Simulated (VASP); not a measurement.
# G0W0 gap of InP against strain, part 2 of 4

How does the quasiparticle gap of InP follow strain, and does the starting functional get the slope right? The cell is of the zinc-blende type, one of the forms listed for this formula. The start is a cell from a database of measured crystal structures.

VASP 6.6.1, plane waves and PAW; the level of theory is named at each step.

So far, gap on the k-mesh (eV): step 3 (empty bands) 1.15.

The database entry behind the starting cell differs from later determinations by our own check (0.1 to 0.3 % short, probably kX units), so it need not match the best structure at ambient conditions.

### Step 4. G0W0

This step: G0W0 on r2SCAN; plane waves and PAW (In_d_GW, P_GW) (VASP 6.6.1).

One pass of GW corrects the levels to first order, with G and W from the starting orbitals.

The input, INCAR:

```
SYSTEM = InP
PREC = Accurate
ENCUT = 300
ISMEAR = 0
SIGMA = 0.01
LREAL = .FALSE.
METAGGA = R2SCAN
LASPH = .TRUE.
NBANDS = 216
ALGO = EVGW0
NELMGW = 1
ENCUTGW = 150
NOMEGA = 48
PRECFOCK = Fast
NBANDSGW = 24
LWAVE = .FALSE.
LCHARG = .FALSE.
```

The input, POSCAR:

```
InP
1.0
    0.0000000000      2.9305000000      2.9305000000
    2.9305000000      0.0000000000      2.9305000000
    2.9305000000      2.9305000000      0.0000000000
In P
1 1
Direct
    0.0000000000      0.0000000000      0.0000000000
    0.7500000000      0.7500000000      0.7500000000
```

The input, KPOINTS:

```
Automatic mesh
0
Gamma
6 6 6
0 0 0
```

Potentials, in the order of the species: In_d_GW and P_GW (PBE family, release 64).

Launch:

```sh
> mpirun -np 8 vasp_std
```

What it wrote:

```text
[banner, memory and clock lines left out]
running    8 mpi-ranks, on    1 nodes
 distrk:  each k-point on    8 cores,    1 groups
 distr:  one band on    1 cores,    8 groups

 POSCAR found type information on POSCAR InP
 POSCAR found :  2 types and       2 ions
 [... a notice as in an earlier step ...]

 [... a notice as in an earlier step ...]

|                                                                             |
|           W    W    AA    RRRRR   N    N  II  N    N   GGGG   !!!           |
|           W    W   A  A   R    R  NN   N  II  NN   N  G    G  !!!           |
|           W    W  A    A  R    R  N N  N  II  N N  N  G       !!!           |
|           W WW W  AAAAAA  RRRRR   N  N N  II  N  N N  G  GGG   !            |
|           WW  WW  A    A  R   R   N   NN  II  N   NN  G    G                |
|           W    W  A    A  R    R  N    N  II  N    N   GGGG   !!!           |
|                                                                             |
|     The default for ENCUTGWSOFT is different in this version of VASP.       |
|     please manually set ENCUTGWSOFT =150 in the INCAR file.                 |
|                                                                             |

 LDA part: xc-table for (None), standard interpolation
 found WAVECAR, reading the header
 POSCAR, INCAR and KPOINTS ok, starting setup
 FFT: planning ... GRIDC
 FFT: planning ... GRID_SOFT
 FFT: planning ... GRID
 reading WAVECAR
 the WAVECAR file was read successfully
 initial charge from wavefunction
 available memory per node:     65.01 GB, setting MAXMEM to     66568

 The Fermi energy was updated, please check that it is located mid-gap
 values below the HOMO (VB) or above the LUMO (CB) will cause erroneous energies
 E-fermi :   4.3139

 calculate exact exchange contribution
 the WAVEDER file was read successfully
energies w=
    0.000    0.000    0.478    0.000    0.954    0.000    1.427    0.000
    1.893    0.000    2.353    0.000    2.806    0.000    3.250    0.000
    3.686    0.000    4.114    0.000    4.534    0.000    4.947    0.000
    5.355    0.000    5.757    0.000    6.156    0.000    6.553    0.000
    6.950    0.000    7.348    0.000    7.748    0.000    8.154    0.000
    8.566    0.000    8.987    0.000    9.420    0.000    9.868    0.000
   10.334    0.000   10.821    0.000   11.334    0.000   11.878    0.000
   12.459    0.000   13.083    0.000   13.761    0.000   14.502    0.000
   15.321    0.000   16.234    0.000   17.262    0.000   18.435    0.000
   19.791    0.000   21.380    0.000   23.275    0.000   25.579    0.000
   28.444    0.000   32.109    0.000   36.963    0.000   43.692    0.000
   53.623    0.000   69.712    0.000  100.133    0.000  178.931    0.000
 responsefunction array rank=     224
 LDA part: xc-table for (None), standard interpolation

 min. memory requirement per mpi rank    286.5 MB, per node   2291.8 MB

 allocating   6 responsefunctions rank=   224
 shmem allocating  48 responsefunctions rank=   224
 response function shared by NCSHMEM nodes    1
 Doing            6  frequencies on each core in blocks of           48
NQ=   1    0.0000    0.0000    0.0000,
|.........|.........|.........|.........|.........|.........|.........|.........
 performed        970000 updates of chi_q(r,r)
 total number of BLAS operations        254.41 Gflops
NQ=   2    0.1667    0.0000    0.0000,
|.........|.........|.........|.........|.........|.........|.........|.........
 performed       2645000 updates of chi_q(r,r)
 total number of BLAS operations        817.79 Gflops
NQ=   3    0.3333    0.0000    0.0000,
|.........|.........|.........|.........|.........|.........|.........|.........
 performed       4320000 updates of chi_q(r,r)
 total number of BLAS operations       1381.17 Gflops
NQ=   4    0.5000    0.0000    0.0000,
|.........|.........|.........|.........|.........|.........|.........|.........
 performed       5746000 updates of chi_q(r,r)
 total number of BLAS operations       1884.58 Gflops
NQ=   5    0.1667    0.1667    0.0000,
|.........|.........|.........|.........|.........|.........|.........|.........
 performed       7421000 updates of chi_q(r,r)
 total number of BLAS operations       2431.59 Gflops
NQ=   6    0.3333    0.1667    0.0000,
|.........|.........|.........|.........|.........|.........|.........|.........
 performed       9988000 updates of chi_q(r,r)
 total number of BLAS operations       3303.18 Gflops
NQ=   7    0.5000    0.1667    0.0000,
|.........|.........|.........|.........|.........|.........|.........|.........
 performed      12555000 updates of chi_q(r,r)
 total number of BLAS operations       4217.60 Gflops
NQ=   8   -0.3333    0.1667    0.0000,
|.........|.........|.........|.........|.........|.........|.........|.........
 performed      15122000 updates of chi_q(r,r)
 total number of BLAS operations       5132.02 Gflops
NQ=   9   -0.1667    0.1667    0.0000,
|.........|.........|.........|.........|.........|.........|.........|.........
 performed      17357000 updates of chi_q(r,r)
 total number of BLAS operations       5905.79 Gflops
NQ=  10    0.3333    0.3333    0.0000,
|.........|.........|.........|.........|.........|.........|.........|.........
 performed      19032000 updates of chi_q(r,r)
 total number of BLAS operations       6542.88 Gflops
NQ=  11    0.5000    0.3333    0.0000,
|.........|.........|.........|.........|.........|.........|.........|.........
 performed      21599000 updates of chi_q(r,r)
 total number of BLAS operations       7440.05 Gflops
NQ=  12   -0.3333    0.3333    0.0000,
|.........|.........|.........|.........|.........|.........|.........|.........
 performed      23834000 updates of chi_q(r,r)
 total number of BLAS operations       8305.67 Gflops
NQ=  13    0.5000    0.5000    0.0000,
|.........|.........|.........|.........|.........|.........|.........|.........
 performed      25115000 updates of chi_q(r,r)
 total number of BLAS operations       8811.03 Gflops
NQ=  14    0.5000    0.3333    0.1667,
|.........|.........|.........|.........|.........|.........|.........|.........
 performed      27993000 updates of chi_q(r,r)
 total number of BLAS operations       9826.53 Gflops
NQ=  15   -0.3333    0.3333    0.1667,
|.........|.........|.........|.........|.........|.........|.........|.........
 performed      30705000 updates of chi_q(r,r)
 total number of BLAS operations      10765.37 Gflops
NQ=  16   -0.3333    0.5000    0.1667,
|.........|.........|.........|.........|.........|.........|.........|.........
 performed      32950000 updates of chi_q(r,r)
 total number of BLAS operations      11542.73 Gflops
 resolving degeneracies of screened two electron integrals

 calculate QP shifts <psi_nk| G(iteration)W_0 |psi_nk>: iteration 1
 entering main loop
```

Elapsed: 5.3 min, on 8 MPI ranks of Intel Xeon Platinum 8488C (Sapphire Rapids), shared host; peak memory 2.6 GiB.

From OUTCAR (step 4):

```text
The static configuration has the point symmetry T_d .

 Found     16 irreducible k-points:

   k-points           NKPTS =     16   k-points in BZ     NKDIM =    216   number of bands    NBANDS=    216

   NELECT =      18.0000    total number of electrons

 E-fermi :   4.3139

 QP shifts <psi_nk| G(iteration)W_0 |psi_nk>: iteration 1
 for sc-GW calculations column KS-energies equals QP-energies in previous step
 and V_xc(KS)=  KS-energies - (<T + V_ion + V_H > + <T+V_H+V_ion>^1  + <V_x>^1)
 k-point   1 :       0.0000    0.0000    0.0000
  band No.  KS-energies  QP-energies   sigma(KS)   V_xc(KS)     V^pw_x(r,r')   Z            occupation Imag(sigma)
    ...
      6      -8.2655      -8.3415     -12.0837     -11.9636     -18.2739       0.6331       2.0000       0.8552
      7       3.7408       3.3165     -12.9861     -12.4290     -13.9315       0.7616       2.0000       0.0211
      8       3.7408       3.3165     -12.9861     -12.4290     -13.9315       0.7616       2.0000       0.0211
      9       3.7408       3.3165     -12.9861     -12.4290     -13.9315       0.7616       2.0000       0.0211
     10       4.8870       4.8025     -10.6507     -10.5427      -6.9073       0.7827       0.0000      -0.0495
     11       8.1665       8.2327      -9.7427      -9.8283      -5.5197       0.7737       0.0000      -0.0619
     12       8.1665       8.2327      -9.7427      -9.8283      -5.5197       0.7737       0.0000      -0.0619
     13       8.1665       8.2327      -9.7427      -9.8283      -5.5197       0.7737       0.0000      -0.0619
    ...

 k-point   2 :       0.1667    0.0000    0.0000
  band No.  KS-energies  QP-energies   sigma(KS)   V_xc(KS)     V^pw_x(r,r')   Z            occupation Imag(sigma)
    ...
      6      -7.9349      -8.0489     -12.2778     -12.1012     -18.3226       0.6456       2.0000       0.8309
      7       1.5690       1.0863     -12.3229     -11.6772     -13.7229       0.7475       2.0000       0.0408
      8       3.4275       2.9890     -12.8137     -12.2379     -13.8426       0.7616       2.0000       0.0227
      9       3.4275       2.9890     -12.8137     -12.2379     -13.8426       0.7616       2.0000       0.0227
     10       5.9195       5.8987     -10.5501     -10.5234      -6.7090       0.7763       0.0000      -0.0519
     11       8.6081       8.5998      -9.9736      -9.9628      -5.6233       0.7645       0.0000      -0.0768
     12       8.6223       8.6912      -9.8594      -9.9490      -5.4992       0.7680       0.0000      -0.0685
     13       8.6223       8.6912      -9.8594      -9.9490      -5.4992       0.7680       0.0000      -0.0685
    ...

 k-point   3 :       0.3333    0.0000    0.0000
  band No.  KS-energies  QP-energies   sigma(KS)   V_xc(KS)     V^pw_x(r,r')   Z            occupation Imag(sigma)
    ...
      6      -7.0877      -7.2590     -12.7187     -12.4625     -18.4419       0.6686       2.0000       0.7550
      7      -0.9268      -1.4066     -11.8632     -11.1913     -14.4488       0.7141       2.0000       0.1241
      8       2.9362       2.4782     -12.6345     -12.0293     -13.8397       0.7566       2.0000       0.0263
      9       2.9362       2.4782     -12.6345     -12.0293     -13.8397       0.7566       2.0000       0.0263
     10       5.7534       5.7510     -10.1664     -10.1633      -6.3031       0.7828       0.0000      -0.0519
     11       8.9598       9.0185      -9.6283      -9.7050      -5.1910       0.7647       0.0000      -0.0788
     12       8.9598       9.0185      -9.6283      -9.7050      -5.1910       0.7647       0.0000      -0.0788
     13      10.4771      10.3449      -9.7006      -9.5222      -4.6561       0.7410       0.0000      -0.1459
    ...

[... 7 parts as in an earlier step ...]

[... 5 further parts left out ...]
```

This step gave:

* quasiparticle gap on the mesh: 1.486 eV
* smallest direct quasiparticle gap on the mesh: 1.486 eV
* gap of the starting orbitals on the mesh: 1.146 eV

GW takes the gap from 1.146 to 1.486 eV. Spin-orbit coupling is left out. The value holds for 216 bands, ENCUTGW = 150 eV and this mesh, and isn't shown to be converged in them.

### Step 5. Ground state of a strained cell, scale 0.94

This step: r2SCAN; plane waves and PAW (In_d_GW, P_GW) (VASP 6.6.1).

The volume is scaled by 0.94, at the same cutoff, mesh and band count, and the chain is run again.

The input, INCAR:

```
SYSTEM = InP
PREC = Accurate
ENCUT = 300
EDIFF = 1E-08
NELM = 100
ISMEAR = 0
SIGMA = 0.01
LREAL = .FALSE.
ALGO = Normal
METAGGA = R2SCAN
LASPH = .TRUE.
NBANDS = 15
LORBIT = 11
LWAVE = .TRUE.
LCHARG = .FALSE.
KPAR = 8
```

The input, POSCAR:

```
InP
1.0
    0.0000000000      2.8706770916      2.8706770916
    2.8706770916      0.0000000000      2.8706770916
    2.8706770916      2.8706770916      0.0000000000
In P
1 1
Direct
    0.0000000000      0.0000000000      0.0000000000
    0.7500000000      0.7500000000      0.7500000000
```

KPOINTS is that of step 4.

Launch:

```sh
> mpirun -np 8 vasp_std
```

What it wrote:

```text
[banner, memory and clock lines left out]
running    8 mpi-ranks, on    1 nodes
 distrk:  each k-point on    1 cores,    8 groups
 distr:  one band on    1 cores,    1 groups

 POSCAR found type information on POSCAR InP
 POSCAR found :  2 types and       2 ions
 [... a notice as in an earlier step ...]

 [... a notice as in an earlier step ...]

 LDA part: xc-table for (None), standard interpolation
 POSCAR, INCAR and KPOINTS ok, starting setup
 FFT: planning ... GRIDC
 FFT: planning ... GRID_SOFT
 FFT: planning ... GRID
 WAVECAR not read
 entering main loop
       N       E                     dE             d eps       ncg     rms          rms(c)
DAV:   1     0.648691160798E+02    0.64869E+02   -0.61942E+03   647   0.175E+03
DAV:   2    -0.292257120886E+02   -0.94095E+02   -0.86068E+02   810   0.433E+02
DAV:   3    -0.362211059711E+02   -0.69954E+01   -0.69731E+01   761   0.906E+01
DAV:   4    -0.364549811661E+02   -0.23388E+00   -0.23379E+00   761   0.188E+01
DAV:   5    -0.364665646992E+02   -0.11584E-01   -0.11583E-01   792   0.363E+00    0.741E+00
DAV:   6    -0.321864202983E+02    0.42801E+01   -0.22717E+00   641   0.886E+01    0.438E+00
DAV:   7    -0.321398010626E+02    0.46619E-01   -0.35252E-01   753   0.134E+01    0.214E+00
DAV:   8    -0.321475507938E+02   -0.77497E-02   -0.30561E-02   784   0.329E+00    0.712E-01
DAV:   9    -0.321484460126E+02   -0.89522E-03   -0.36224E-03   836   0.104E+00    0.694E-02
DAV:  10    -0.321484812283E+02   -0.35216E-04   -0.54579E-04   683   0.579E-01    0.255E-02
DAV:  11    -0.321484777680E+02    0.34604E-05   -0.77039E-05   714   0.208E-01    0.876E-03
DAV:  12    -0.321484792647E+02   -0.14967E-05   -0.38868E-06   769   0.224E-02    0.324E-03
DAV:  13    -0.321484788351E+02    0.42961E-06   -0.57799E-07   788   0.131E-02    0.636E-04
DAV:  14    -0.321484789379E+02   -0.10288E-06   -0.52456E-08   713   0.183E-03    0.215E-04
DAV:  15    -0.321484789459E+02   -0.79174E-08   -0.25029E-09   520   0.211E-03
   1 F= -.32148479E+02 E0= -.32148479E+02  d E =-.502569E-44
 writing wavefunctions
```

The job ended after 12 s (8 MPI ranks; peak memory 1.1 GiB; 84 s of CPU time).

Parts of OUTCAR (step 5):

```text
   ENCUT  =  300.0 eV  22.05 Ry    4.70 a.u.   5.73  5.73  5.73*2*pi/ulx,y,z

   NELECT =      18.0000    total number of electrons

 E-fermi :   4.4628

 k-point     1 :       0.0000    0.0000    0.0000
  band No.  band energies     occupation
    ...
      5     -10.2274      2.00000
      6      -8.1000      2.00000
      7       4.3666      2.00000
      8       4.3666      2.00000
      9       4.3666      2.00000
     10       5.8705      0.00000
     11       8.7812      0.00000
     12       8.7812      0.00000
     13       8.7812      0.00000
     14      13.8289      0.00000
    ...

  Total        1.9619119      1.9619119      1.9619119     -0.0000000      0.0000000     -0.0000000
  in kB       66.4365481     66.4365481     66.4365481     -0.0000000      0.0000000     -0.0000000
  external PRESSURE =      66.4365481 kB  Pullay stress =       0.0000000 kB

 POSITION                                       TOTAL-FORCE (eV/Angst)
 -----------------------------------------------------------------------------------
      0.00000      0.00000      0.00000        -0.000000     -0.000000     -0.000000
      4.30602      4.30602      4.30602         0.000000      0.000000      0.000000
 -----------------------------------------------------------------------------------
    total drift:                               -0.000020     -0.000020     -0.000021

  FREE ENERGIE OF THE ION-ELECTRON SYSTEM (eV)
  ---------------------------------------------------
  free  energy   TOTEN  =       -32.1484789459 eV

  energy  without entropy=      -32.1484789459  energy(sigma->0) =      -32.14847895

[... 4 parts as in an earlier step ...]

[... 12 further parts left out ...]
```

Numbers from this step:

- free energy (TOTEN): -32.15 eV
- Fermi energy: 4.463 eV
- pressure: 6.644 GPa
- gap on the k-mesh: 1.504 eV
- least direct gap on the k-mesh: 1.504 eV

The run ends at a pressure of 6.64 GPa.

### Step 6. Empty bands, scale 0.94

The empty bands are made again, for the run that follows.

The input, INCAR:

```
SYSTEM = InP
PREC = Accurate
ENCUT = 300
ISMEAR = 0
SIGMA = 0.01
LREAL = .FALSE.
METAGGA = R2SCAN
LASPH = .TRUE.
NBANDS = 216
ALGO = Exact
NELM = 1
LWAVE = .TRUE.
LCHARG = .FALSE.
LOPTICS = .TRUE.
NEDOS = 1000
CSHIFT = 0.1
```

POSCAR is that of step 5.

KPOINTS is that of step 5.

Launch:

```sh
> mpirun -np 8 vasp_std
```

What it wrote:

```text
[... set-up lines as in an earlier step ...]
 entering main loop
       N       E                     dE             d eps       ncg     rms          rms(c)
DIA:   1    -0.321484789247E+02   -0.32148E+02    0.00000E+00     0   0.000E+00
   1 F= -.32148479E+02 E0= -.32148479E+02  d E =-.165003E-94
 writing wavefunctions
 optical routines
 imaginary and real dielectric function
 direction            1
 direction            2
 direction            3
```

Run time: 9.6 s. Hardware: 8 MPI ranks; peak memory 1.1 GiB; 63 s of CPU time.

Parts of OUTCAR (step 6):

```text
  Total        1.9625150      1.9625150      1.9625150      0.0000000      0.0000000      0.0000000
  in kB       66.4569722     66.4569722     66.4569722      0.0000000      0.0000000      0.0000000
  external PRESSURE =      66.4569722 kB  Pullay stress =       0.0000000 kB

  FREE ENERGIE OF THE ION-ELECTRON SYSTEM (eV)
  ---------------------------------------------------
  free  energy   TOTEN  =       -32.1484789247 eV

  energy  without entropy=      -32.1484789247  energy(sigma->0) =      -32.14847892

[... 3 parts as in an earlier step ...]

[... 1 further part left out ...]
[key lines of the parts left out:]
E-fermi :   4.5111
```

(Part 2 of 4 ends here.)

[Lines on the potential files, build, host, timing and source positions are cut from VASP's logs without a mark.]

[Logs are printed without paths, hosts, clocks, repeated set-up lines and the standing remarks that a program may print on its own settings, such as how far it seeks lower states.]

[Hosts, paths, dates, database ids (printed as entryN), source tags and the programs' standing remarks are cut or masked in the printed files.]

[Pressures printed for these runs are not shown converged in the cutoff: they can be off by several GPa and have the wrong sign.]

[In band tables of VASP the shares of atoms and orbitals are scaled to a sum of 1 inside the atoms' spheres.]
